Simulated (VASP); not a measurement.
# YTi2Ga4 (I4/mmm) in VASP: single point with r2SCAN

Aim: the single point of YTi2Ga4 with r2SCAN.

Program: VASP 6.6.1. These are calculated values, not measurements. Logs are shortened: lines on timing, memory, paths and dates and some standing lists are left out, and cuts for length are marked.

### 1 The cell of the first run

It takes space group I4/mmm (No. 139, tetragonal). Conventional cell: a = 6.714 Å, b = 6.714 Å, c = 5.459 Å, α = 90.00°, β = 90.00°, γ = 90.00°. Within 3.8 Å of Y (site symmetry 4/mmm) lie 12 Ga at 2.89 to 3.30 Å and 8 Ti at 3.62 Å. Ti (site symmetry -4m2) has 2 Ti at 2.73 Å and 8 Ga at 2.79 Å and 4 Y at 3.62 Å within 3.7 Å. Within 3.5 Å of Ga (site symmetry m2m) lie 4 Ga at 2.63 to 2.92 Å and 4 Ti at 2.79 Å and 3 Y at 2.89 to 3.30 Å.

### 2 Single point, r2SCAN

POSCAR reads:

```
YTi2Ga4
1.0
   -3.3568287211      3.3568287211      2.7296712508
    3.3568287211     -3.3568287211      2.7296712508
    3.3568287211      3.3568287211     -2.7296712508
Y Ti Ga
1 2 4
Direct
    0.0000000000      0.0000000000      0.0000000000
    0.7500000000      0.2500000000      0.5000000000
    0.2500000000      0.7500000000      0.5000000000
    0.3044493505      0.3044493505      0.6088987011
    0.3044493505      0.6955506495      0.0000000000
    0.6955506495      0.6955506495      0.3911012989
    0.6955506495      0.3044493505      0.0000000000
```

INCAR.step1 reads:

```
SYSTEM = YTi2Ga4
PREC     = Accurate       ! precision mode
ENCUT    = 520            ! plane-wave cutoff, eV
ISMEAR   = -1             ! smearing method
SIGMA    = 0.1            ! smearing width, eV
LREAL    = .False.        ! projectors in reciprocal space
LASPH    = .True.         ! aspherical terms in the spheres
NELM     = 80             ! most SCF steps
NBANDS   = 52             ! bands
GGA      = PE             ! functional
ALGO     = Normal         ! electronic algorithm
EDIFF    = 1E-4           ! SCF threshold, eV
LWAVE    = .True.         ! write WAVECAR
LCHARG   = .False.        ! write CHGCAR
```

INCAR.step2 reads:

```
SYSTEM = YTi2Ga4
PREC     = Accurate       ! precision mode
ENCUT    = 520            ! plane-wave cutoff, eV
EDIFF    = 1E-6           ! SCF threshold, eV
ISMEAR   = -1             ! smearing method
SIGMA    = 0.1            ! smearing width, eV
LREAL    = .False.        ! projectors in reciprocal space
LASPH    = .True.         ! aspherical terms in the spheres
NELM     = 80             ! most SCF steps
ALGO     = Normal         ! electronic algorithm
ISIF     = 2              ! what is computed and relaxed
LWAVE    = .False.        ! write WAVECAR
LCHARG   = .False.        ! write CHGCAR
METAGGA  = R2SCAN         ! meta-GGA
LMIXTAU  = .True.       
NBANDS   = 52             ! bands
ISTART   = 1
```

KPOINTS reads:

```
regular mesh
0
Gamma
  7 7 7
  0 0 0
```

Potentials or basis: VASP PAW PBE potentials, release 64 (Y_sv, Ti_sv, Ga_d).

Run with:

```sh
$ cat potpaw_PBE.64/Y_sv/POTCAR potpaw_PBE.64/Ti_sv/POTCAR potpaw_PBE.64/Ga_d/POTCAR > POTCAR
$ cp INCAR.step1 INCAR
$ mpirun -np 1 vasp_std > vasp.out
$ cp INCAR.step2 INCAR
$ mpirun -np 1 vasp_std > vasp.out
```

OUTCAR:

```text
SYSTEM = YTi2Ga4
   PREC = Accurate
   ENCUT = 520
   EDIFF = 1E-6
   ISMEAR = -1
   LREAL = .False.
   LASPH = .True.
   NELM = 80
   ISIF = 2
   METAGGA = R2SCAN
   ISTART = 1

 ion  position               nearest neighbor table
   1  0.000  0.000  0.000-   5 2.89   7 2.89   4 2.89   6 2.89   4 3.30   6 3.30   6 3.30   4 3.30
                             5 3.30   7 3.30   5 3.30   7 3.30   2 3.62   3 3.62   2 3.62   3 3.62
   2  0.750  0.250  0.500-   3 2.73   3 2.73   6 2.79   4 2.79   7 2.79   5 2.79   5 2.79   7 2.79
                             6 2.79   4 2.79   1 3.62   1 3.62   1 3.62   1 3.62
   3  0.250  0.750  0.500-   2 2.73   2 2.73   6 2.79   4 2.79   5 2.79   7 2.79   7 2.79   5 2.79
                             4 2.79   6 2.79   1 3.62   1 3.62   1 3.62   1 3.62
   4  0.304  0.304  0.609-   5 2.63   7 2.63   3 2.79   2 2.79   2 2.79   3 2.79   1 2.89   6 2.92
                             6 2.92   1 3.30   1 3.30
   5  0.304  0.696  0.000-   4 2.63   6 2.63   2 2.79   3 2.79   3 2.79   2 2.79   1 2.89   7 2.92
                             7 2.92   1 3.30   1 3.30
   6  0.696  0.696  0.391-   5 2.63   7 2.63   3 2.79   2 2.79   2 2.79   3 2.79   1 2.89   4 2.92
                             4 2.92   1 3.30   1 3.30
   7  0.696  0.304  0.000-   4 2.63   6 2.63   3 2.79   2 2.79   2 2.79   3 2.79   1 2.89   5 2.92
                             5 2.92   1 3.30   1 3.30

  LATTYP: Found a body centered tetragonal cell.
 ALAT       =     6.7136574422
 C/A-ratio  =     0.8131696543

  Lattice vectors:

 A1 = (  -3.3568287211,   3.3568287211,   2.7296712508)
 A2 = (   3.3568287211,  -3.3568287211,   2.7296712508)
 A3 = (   3.3568287211,   3.3568287211,  -2.7296712508)

Analysis of symmetry for initial positions (statically):
=====================================================================
 Subroutine PRICEL returns:
 Original cell was already a primitive cell.

 Routine SETGRP: Setting up the symmetry group for a
 body centered tetragonal supercell.

 Subroutine GETGRP returns: Found 16 space group operations
 (whereof 16 operations were pure point group operations)
 out of a pool of 16 trial point group operations.

The static configuration has the point symmetry D_4h.

Analysis of symmetry for dynamics (positions and initial velocities):
=====================================================================
 Subroutine PRICEL returns:
 Original cell was already a primitive cell.

 Routine SETGRP: Setting up the symmetry group for a
 body centered tetragonal supercell.

 Subroutine GETGRP returns: Found 16 space group operations
 (whereof 16 operations were pure point group operations)
 out of a pool of 16 trial point group operations.

The dynamic configuration has the point symmetry D_4h.

 Subroutine INISYM returns: Found 16 space group operations
 (whereof 16 operations are pure point group operations),
 and found     1 'primitive' translations

----------------------------------------------------------------------------------------

                                     Primitive cell

  volume of cell :     123.0350

  direct lattice vectors                    reciprocal lattice vectors
    -3.356828721  3.356828721  2.729671251     0.000000000  0.148950108  0.183172241
     3.356828721 -3.356828721  2.729671251     0.148950108  0.000000000  0.183172241
     3.356828721  3.356828721 -2.729671251     0.148950108  0.148950108  0.000000000

  length of vectors
     5.476102927  5.476102927  5.476102927     0.236089399  0.236089399  0.210647263

  position of ions in fractional coordinates (direct lattice)
     0.000000000  0.000000000  0.000000000
     0.750000000  0.250000000  0.500000000
     0.250000000  0.750000000  0.500000000
     0.304449351  0.304449351  0.608898701
     0.304449351  0.695550649  0.000000000
     0.695550649  0.695550649  0.391101299
     0.695550649  0.304449351  0.000000000

  ion indices of the primitive-cell ions
   primitive index   ion index
                 1           1
                 2           2
                 3           3
                 4           4
                 5           5
                 6           6
                 7           7

----------------------------------------------------------------------------------------

 KPOINTS: regular mesh

Automatic generation of k-mesh.
 Grid dimensions read from file:
 generate k-points for:    7    7    7

 Generating k-lattice:

  Cartesian coordinates                     Fractional coordinates (reciprocal lattice)
     0.000000000  0.021278587  0.026167463     0.142857143 -0.000000000  0.000000000
     0.021278587  0.000000000  0.026167463    -0.000000000  0.142857143  0.000000000
     0.021278587  0.021278587  0.000000000     0.000000000  0.000000000  0.142857143

  Length of vectors
     0.033727057  0.033727057  0.030092466

  Shift w.r.t. Gamma in fractional coordinates (k-lattice)
     0.000000000  0.000000000  0.000000000

 Subroutine IBZKPT returns following result:
 ===========================================

 Found     40 irreducible k-points:

 Following reciprocal coordinates:
            Coordinates               Weight
  0.000000  0.000000  0.000000      1.000000
  0.142857  0.000000  0.000000      8.000000
  0.285714 -0.000000  0.000000      8.000000
  0.428571  0.000000  0.000000      8.000000
  0.142857  0.142857  0.000000      8.000000
  0.285714  0.142857  0.000000     16.000000
[... 16 lines left out ...]
 -0.142857  0.285714  0.142857      8.000000
 -0.428571  0.428571  0.142857      8.000000
 [... further k-points ...]
   k-points           NKPTS =     40   k-points in BZ     NKDIM =     40   number of bands    NBANDS=     52
   number of dos      NEDOS =    301   number of ions     NIONS =      7
   total plane-waves  NPLWV =  74088
   dimension x,y,z NGX =    42 NGY =   42 NGZ =   42
   dimension x,y,z NGXF=    84 NGYF=   84 NGZF=   84
   ions per type =               1   2   4
   NGX,Y,Z   is equivalent  to a cutoff of  12.75, 12.75, 12.75 a.u.
   NGXF,Y,Z  is equivalent  to a cutoff of  25.50, 25.50, 25.50 a.u.
 SYSTEM =  YTi2Ga4
   PREC   = accura    normal or accurate (medium, high low for compatibility)
   ISTART =      1    job   : 0-new  1-cont  2-samecut
   ICHARG =      0    charge: 1-file 2-atom 10-const
   ISPIN  =      1    spin polarized calculation?
   LNONCOLLINEAR =      F non collinear calculations
   LSORBIT =      F    spin-orbit coupling
   LASPH  =      T    aspherical Exc in radial PAW
   ENCUT  =  520.0 eV  38.22 Ry    6.18 a.u.  10.18 10.18 10.18*2*pi/ulx,y,z
   NELM   =     80;   NELMIN=  2; NELMDL=  0     # of ELM steps
   EDIFF  = 0.1E-05   stopping-criterion for ELM
   LREAL  =      F    real-space projection
   EDIFFG = 0.1E-04   stopping-criterion for IOM
   NSW    =      0    number of steps for IOM
   IBRION =     -1    ionic relax: 0-MD 1-quasi-New 2-CG
   NFREE  =      0    steps in history (QN), initial steepest desc. (CG)
   ISIF   =      2    stress and relaxation
   ISYM   =      2    0-nonsym 1-usesym 2-fastsym
   POTIM  = 0.5000    time-step for ionic-motion
   TEBEG  =    0.0;   TEEND  =   0.0 temperature during run
   PSTRESS=    0.0 pullay stress
   NELECT =      87.0000    total number of electrons
   NUPDOWN=      -1.0000    fix difference up-down
   EMIN   =  10.00;   EMAX   =-10.00  energy-range for DOS
   EFERMI =   0.00;   METHOD = LEGACY
   ISMEAR =    -1;   SIGMA  =   0.10  broadening in eV -4-tet -1-fermi 0-gaus
   EFERMI_NEDOS =   21; number of points for ismear=-14 and -15
   IALGO  =     38    algorithm
   IMIX   =      4    mixing-type and parameters
     AMIX     =   0.40;   BMIX     =  1.00
     AMIX_MAG =   1.60;   BMIX_MAG =  1.00
  volume/ion in A,a.u.               =      17.58       118.61
  Fermi-wavevector in a.u.,A,eV,Ry     =   1.458495  2.756156 28.942427  2.127208
  Thomas-Fermi vector in A             =   2.575173
   LORBIT       =      0    0 simple, 1 ext, 2 COOP (PROOUT), +10 PAW based schemes
   METAGGA = R2SCAN    functional components
   LHFCALC =     F    Hartree Fock is set to
   AEXX    =    0.0000 exact exchange contribution
   IVDW    =     0    specifies the selected vdW correction
   LEPSILON=     F    determine dielectric tensor
   LRPA    =     F    only Hartree local field effects (RPA)
 non-spin polarized calculation
  energy-cutoff  :      520.00
  volume of cell :      123.04
 maximum number of plane-waves:      3339
 NGX is ok and might be reduce to    42
   NGX = 21   NGY = 21   NGZ = 21

 number of electron      87.0000013 magnetization

 Free energy of the ion-electron system (eV)
  ---------------------------------------------------
  ext. energy  EPLUGINS =         0.00000000
  ---------------------------------------------------
  free energy    TOTEN  =       -96.28920721 eV

  energy without entropy =      -96.12008663  energy(sigma->0) =      -96.20464692

 E-fermi :   6.7206     XC(G=0): -12.5613

 val. band max:        6.7036481270   @ k =  -0.1429   0.1429   0.1429
 cond. band min:       6.7360905574   @ k =  -0.4286  -0.4286   0.4286
 fundamental gap:      0.0324424304
 Fermi energy:         6.7205808637

 k-point     1 :       0.0000    0.0000    0.0000
  band No.  band energies     occupation
      1     -52.3861      2.00000
      2     -52.2983      2.00000
      3     -37.0300      2.00000
      4     -27.7957      2.00000
      5     -27.6741      2.00000
      6     -27.6741      2.00000
[... 44 lines left out ...]
     51       9.5086      0.00000
     52       9.5087      0.00000

 k-point     2 :       0.1429    0.0000    0.0000
  band No.  band energies     occupation
      1     -52.3818      2.00000
      2     -52.3027      2.00000
      3     -37.0300      2.00000
      4     -27.7646      2.00000
      5     -27.6703      2.00000
      6     -27.6703      2.00000
[... 44 lines left out ...]
     51       9.7320      0.00000
     52       9.8365      0.00000
[... 1153 lines left out ...]
     51       9.3505      0.00000
     52       9.5445      0.00000

 k-point    24 :      -0.4286    0.4286    0.1429
  band No.  band energies     occupation
      1     -52.3860      2.00000
      2     -52.2983      2.00000
      3     -37.0299      2.00000
      4     -27.7967      2.00000
      5     -27.6776      2.00000
      6     -27.6745      2.00000
[... 44 lines left out ...]
     51       9.7314      0.00000
     52       9.8044      0.00000

 [... further k-points ...]

------------------------ aborting loop because EDIFF is reached ----------------------------------------

  FORCE on cell =-STRESS in cart. coord.  units (eV):
  Direction    XX          YY          ZZ          XY          YZ          ZX
  --------------------------------------------------------------------------------------
  -------------------------------------------------------------------------------------
  Total        0.0819999      0.0819999      0.0856888      0.0000000      0.0000000      0.0000000
  in kB        1.0678132      1.0678132      1.1158498      0.0000000      0.0000000      0.0000000
  external PRESSURE =       1.0838254 kB  Pullay stress =       0.0000000 kB

 VOLUME and BASIS-vectors are now :
 -----------------------------------------------------------------------------
  energy-cutoff  :      520.00
  volume of cell :      123.04
      direct lattice vectors                 reciprocal lattice vectors
    -3.356828721  3.356828721  2.729671251     0.000000000  0.148950108  0.183172241
     3.356828721 -3.356828721  2.729671251     0.148950108  0.000000000  0.183172241
     3.356828721  3.356828721 -2.729671251     0.148950108  0.148950108  0.000000000

 POSITION                                       TOTAL-FORCE (eV/Angst)
 -----------------------------------------------------------------------------------
      0.00000      0.00000      0.00000         0.000000     -0.000000      0.000000
     -0.00000      3.35683      1.36484         0.000000      0.000000      0.000000
      3.35683     -0.00000      1.36484         0.000000     -0.000000      0.000000
      2.04397      2.04397     -0.00000         0.000250      0.000250     -0.000000
      1.31286     -1.31286      2.72967        -0.000250      0.000250     -0.000000
      1.31286      1.31286      2.72967        -0.000250     -0.000250      0.000000
     -1.31286      1.31286      2.72967         0.000250     -0.000250      0.000000
 -----------------------------------------------------------------------------------
    total drift:                               -0.000000     -0.000000      0.000000

  FREE ENERGIE OF THE ION-ELECTRON SYSTEM (eV)
  ---------------------------------------------------
  free  energy   TOTEN  =       -96.2892072126 eV

  energy  without entropy=      -96.1200866290  energy(sigma->0) =      -96.20464692
```

It took 57 min on 1 thread of Intel Xeon 8259CL, shared host; peak memory 0.45 GiB.

Results:

```
Free energy            : -96.2892 eV
Pressure               : 0.1 GPa
Band gap on the k mesh : zero (an odd number of electrons rules out a gap without spin polarisation)
```

Caveat: the PAW data sets were made with another functional, which shifts forces and pressure a little.

The gap in the log of VASP goes by the Fermi energy; the results here count the filled bands.